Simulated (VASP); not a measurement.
Here is a VASP 6.6.1 calculation.

INCAR

```
PREC = Accurate ; ENCUT = 600
EDIFF = 1E-7 ; ISMEAR = 1
SIGMA = 0.1 ; LREAL = False
LASPH = True ; NELM = 80
ALGO = Normal ; ISIF = 3
LWAVE = False ; LCHARG = False
METAGGA = R2SCAN ; LMIXTAU = True
IBRION = 2 ; NSW = 90
EDIFFG = -0.005 ; KPAR = 2
```

Contents of KPOINTS:

```
regular mesh
0
Gamma
  10 10 10
```

File POSCAR:

```
MgCu2                                   
1.0
    0.0000000000      3.4808959376      3.4808959376
    3.4808959376     -0.0000000000      3.4808959376
    3.4808959376      3.4808959376     -0.0000000000
  Mg              Cu            
     2     4
Direct
     0.0000000000000000    0.0000000000000000    0.0000000000000000
     0.2500000000000000    0.2500000000000000    0.2500000000000000
     0.6250000000000000    0.6250000000000000    0.6250000000000000
     0.1250000000000000    0.6250000000000000    0.6250000000000000
     0.6250000000000000    0.6250000000000000    0.1250000000000000
     0.6250000000000000    0.1250000000000000    0.6250000000000000
```

Potentials or basis: VASP PAW PBE potentials, release 64 (Mg, Cu).

Run with:

```bash
$ cat potpaw_PBE.64/Mg/POTCAR potpaw_PBE.64/Cu/POTCAR > POTCAR
$ mpirun -np 2 vasp_std > vasp.out
```

Question: Predict the band gap on the k mesh.

Answer: None (metal or under the smearing width).

Final structure:
```
CELL_PARAMETERS angstrom
0.00000 3.48090 3.48090
3.48090 0.00000 3.48090
3.48090 3.48090 0.00000
ATOMIC_POSITIONS crystal
Mg 0.00000 0.00000 0.00000
Mg 0.25000 0.25000 0.25000
Cu 0.62500 0.62500 0.62500
Cu 0.12500 0.62500 0.62500
Cu 0.62500 0.62500 0.12500
Cu 0.62500 0.12500 0.62500
```

Caveat: the relaxation stopped at its first step, so nothing moved.

Cost: the r2SCAN cell relaxation behind this (6 atoms in its input) took 2.8 min of wall time on 2 MPI ranks of Intel Xeon 6975P-C (Granite Rapids). The host was shared, so the time is rough.
